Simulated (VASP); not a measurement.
# NaZn15S16 (a cell with a defect) in VASP: a series of runs, part 2 of 2

VASP 6.6.1. The steps go on from the part before.

## (3) Single point, PBE, collinear spin

Contents of INCAR:

```
PREC = Accurate
ENCUT = 400
EDIFF = 1E-6
ISMEAR = -1
SIGMA = 0.01
LREAL = Auto
LASPH = T
NELM = 200
ALGO = Normal
ISIF = 2
LWAVE = F
LCHARG = T
ISPIN = 2
MAGMOM = 0.01 0.01 0.01 0.01 0.01 0.01 0.01 0.01 0.01 0.01 0.01 0.01 0.01 0.01 0.01 0 0.04 0.04 0.06 0.04 0.04 0.07 0.06 0.04 0.04 0.03 0.04 0.06 0.04 0.04 0.04 0.03
LORBIT = 11
NUPDOWN = 1.0
GGA = PE
LELF = T
LVHAR = T
NBANDS = 168
GGA_COMPAT = F
```

Contents of KPOINTS:

```
regular mesh
0
Gamma
  1 1 1
```

Contents of POSCAR:

```
NaZn15S16
1.0
   -5.4436607502      5.4436607502     -5.4436607502
    5.4436607502      5.4436607502      5.4436607502
    5.4436607502     -5.4436607502     -5.4436607502
Zn Na S
15 1 16
Direct
   -0.0009959169     -0.0044537172     -0.0018156345
    0.0003019725      0.2486206867      0.7436420513
   -0.0023651107      0.4994087282      0.5002425356
   -0.0043756392      0.7499315969      0.2507275551
    0.2520070723     -0.0003108023      0.7511835439
    0.2497676192      0.2436887756      0.5001902111
    0.2497271987      0.7508250800     -0.0028475385
    0.5034839076      0.0037288107      0.5028053120
    0.5029632075      0.2476326414      0.2507623474
    0.5019320291      0.4994948267     -0.0033373651
    0.5033567541      0.7515804796      0.7536791471
    0.7496815553     -0.0007096804      0.2485880295
    0.7471263541      0.2492655910     -0.0016112807
    0.7508508267      0.4996876092      0.7495893504
    0.7567381329      0.7553818062      0.5045196610
    0.2521213727      0.4991853475      0.2497346579
    0.0063342550      0.0036371806      0.7536071834
   -0.0010402440      0.2477530885      0.4940111382
   -0.0233346933      0.4996466309      0.2496741774
   -0.0005373793      0.7460806290     -0.0002689396
    0.2505623229     -0.0045377469      0.5014908679
    0.2508481511      0.2227828845      0.2499662414
    0.2505449999      0.4994672786     -0.0266542684
    0.2505799303      0.7496410867      0.7473722038
    0.5010823108     -0.0029620111      0.2498448545
    0.4982161721      0.2494251967     -0.0003775840
    0.5009580663      0.4985193855      0.7461241761
    0.5271234063      0.7757247792      0.5259817064
    0.7529906712      0.0021030949      0.0023566331
    0.7541656882      0.2533942482      0.7522652418
    0.7485222694      0.5006947842      0.5008861325
    0.7469604084      0.7510918218      0.2497187607
```

Potentials or basis: VASP PAW PBE potentials, release 64 (Zn, Na_pv, S).

The run is started by

```sh
$ cat potpaw_PBE.64/Zn/POTCAR potpaw_PBE.64/Na_pv/POTCAR potpaw_PBE.64/S/POTCAR > POTCAR
$ mpirun -np 1 vasp_gam > vasp.out
```

It took 5.7 min on 1 thread of Intel Xeon Platinum 8259CL at 2.50GHz (Skylake/Cascade Lake), shared host; peak memory 0.79 GiB.

Results (log left out):

| Property | Result |
| --- | --- |
| Free energy | -107.3346 eV |
| Pressure | 1.5 GPa |
| Largest force | 0.123 eV/Å |
| Net moment | 1.00 μB per cell |
| Site moments | Zn +0.01; Na +0.00; S +0.03, +0.05, +0.04, +0.06 (each value once) μB |
| Valence electrons inside the program's atomic spheres | Zn 10.78, 10.79 (each value once); Na 6.09; S 3.75, 3.77 (each value once) |

Forces on the atoms (eV/Å):
```
Zn   0.009  0.004 -0.099
Zn   0.046  0.030 -0.020
Zn   0.000  0.013  0.077
Zn  -0.047 -0.016 -0.012
Zn  -0.002 -0.005 -0.021
Zn  -0.033  0.049  0.020
Zn  -0.077 -0.009 -0.023
Zn  -0.014 -0.003 -0.085
Zn   0.005 -0.079  0.026
Zn   0.009 -0.011  0.093
Zn  -0.008  0.073  0.024
Zn   0.002  0.001  0.031
Zn   0.062  0.007 -0.027
Zn   0.005  0.000  0.000
Zn   0.038 -0.048  0.012
Na  -0.003  0.002 -0.002
S    0.010 -0.002  0.026
S    0.008  0.015 -0.028
S   -0.063  0.053 -0.062
S    0.015 -0.017  0.020
S   -0.012  0.004  0.026
S    0.065  0.073  0.076
S    0.071 -0.062 -0.074
S    0.008  0.019  0.011
S   -0.019  0.009 -0.011
S   -0.003 -0.017  0.001
S   -0.015 -0.012 -0.018
S   -0.063 -0.072  0.071
S    0.023 -0.009 -0.003
S   -0.018  0.010  0.015
S    0.012  0.017 -0.015
S   -0.011 -0.017 -0.027
```

Caveat: the k points lie up to 0.82 Å⁻¹ apart, too coarse for converged energies, forces and pressures; the total moment is fixed, so each spin has its own Fermi level and the state may be an excited one.

## (4) Single point, PBE, collinear spin

Contents of INCAR:

```
SYSTEM = NaZn15S16
ALGO = Normal
EDIFF = 1E-6
ENCUT = 400
GGA = PE
GGA_COMPAT = .False.
ISIF = 2
ISMEAR = -1
ISPIN = 2
LASPH = .True.
LCHARG = .False.
LORBIT = 11
LREAL = Auto
LWAVE = .False.
MAGMOM = 0.02 0.02 0.02 0.02 0.01 0.02 0.02 0.01 0.02 0.02 0.02 0.01 0.02 0.01 0.02 0.01 0.08 0.07 0.13 0.07 0.07 0.12 0.13 0.08 0.07 0.07 0.07 0.13 0.07 0.07 0.08 0.07
NBANDS = 168
NELECT = 282.0
NELM = 200
NUPDOWN = 2.0
PREC = Accurate
SIGMA = 0.01
```

Contents of KPOINTS:

```
k-points
0
Gamma
  1 1 1
  0 0 0
```

Contents of POSCAR:

```
NaZn15S16
1.0
   -5.4436607502      5.4436607502     -5.4436607502
    5.4436607502      5.4436607502      5.4436607502
    5.4436607502     -5.4436607502     -5.4436607502
Zn Na S
15 1 16
Direct
   -0.0015162037     -0.0032496174     -0.0004952384
   -0.0012267175      0.2474566194      0.7448032223
   -0.0002894542      0.4982835226      0.5037521197
   -0.0026495222      0.7528413764      0.2508077426
    0.2495457134     -0.0014634322      0.7510065493
    0.2518983812      0.2451837366      0.5028387490
    0.2520228802      0.7538964473      0.0009442552
    0.5053337219      0.0073160461      0.5057243144
    0.5033368380      0.2463788393      0.2511456155
    0.5030126774      0.4987949346     -0.0040234771
    0.5046252042      0.7533972626      0.7567242294
    0.7508618608     -0.0000158297      0.2504985392
    0.7437398166      0.2471609883     -0.0020568006
    0.7529918989      0.5017821226      0.7516277278
    0.7542422517      0.7512838611      0.5012690137
    0.2496120676      0.5013143765      0.2502753343
    0.0026308256      0.0020460312      0.7531262593
    0.0008952756      0.2480124106      0.4966051526
   -0.0296484394      0.4999923091      0.2507396283
    0.0014647289      0.7485233846      0.0014403862
    0.2509417785     -0.0043677683      0.5024460967
    0.2517888237      0.2235277528      0.2516008333
    0.2512550818      0.5000202408     -0.0285392953
    0.2509761025      0.7493913338      0.7486937461
    0.5026844666     -0.0024389734      0.2521466007
    0.4953744399      0.2486354889     -0.0003852231
    0.5022746314      0.4997306706      0.7465628218
    0.5289383170      0.7789166091      0.5294256336
    0.7536919397      0.0036427910      0.0044947219
    0.7553424804      0.2556470318      0.7554413450
    0.7490618630      0.5001471971      0.5009814725
    0.7467666252      0.7501122630      0.2496654253
```

The run is started by

```sh
$ cat potpaw_PBE.64/Zn/POTCAR potpaw_PBE.64/Na_pv/POTCAR potpaw_PBE.64/S/POTCAR > POTCAR
$ mpirun -np 1 vasp_gam > vasp.out
```

It took 5.7 min on 1 thread of Intel Xeon Platinum 8259CL at 2.50GHz (Skylake/Cascade Lake), shared host; peak memory 0.79 GiB.

The run converged. Its results:

```yaml
Free_energy: -109.3056 eV
Largest_force: 0.166 eV/Å
Net_moment: 2.00 μB per cell
Site_moments: Zn +0.01; Na +0.00; S +0.07, +0.06, +0.12, +0.11 (each value once) μB
Valence_electrons_inside_the_program's_atomic_spheres: Zn 10.77, 10.78 (each value once); Na 6.08; S 3.73, 3.74, 3.75 (each value once)
```

Forces on the atoms (eV/Å):
```
Zn  -0.005  0.052 -0.108
Zn   0.041  0.054 -0.047
Zn   0.010  0.045  0.132
Zn  -0.033 -0.084 -0.043
Zn  -0.003 -0.040 -0.001
Zn  -0.059  0.036  0.036
Zn  -0.144 -0.021  0.001
Zn  -0.038 -0.042 -0.095
Zn   0.056 -0.053  0.037
Zn   0.052 -0.018  0.091
Zn  -0.043  0.052  0.046
Zn  -0.013 -0.003 -0.012
Zn   0.096  0.050 -0.039
Zn  -0.010  0.009  0.013
Zn   0.118 -0.032 -0.013
Na  -0.008 -0.007 -0.005
S   -0.041  0.039 -0.023
S   -0.027 -0.015  0.002
S   -0.103  0.081 -0.102
S   -0.009 -0.039  0.030
S    0.018  0.018  0.017
S    0.077  0.080  0.110
S    0.098 -0.097 -0.086
S    0.056  0.047  0.020
S    0.015  0.013 -0.013
S   -0.038 -0.018 -0.015
S    0.008  0.004 -0.031
S   -0.107 -0.077  0.081
S    0.035 -0.034 -0.018
S   -0.014  0.015  0.034
S    0.016 -0.045 -0.033
S    0.000  0.028  0.033
```

Caveat: the k points lie up to 0.82 Å⁻¹ apart, too coarse for converged energies, forces and pressures; the cell carries a net charge on a neutralising background, which shifts energy and pressure; the cell is charged against a uniform background, so pressure and absolute levels hang on convention; the total moment is fixed, so each spin has its own Fermi level and the state may be an excited one.
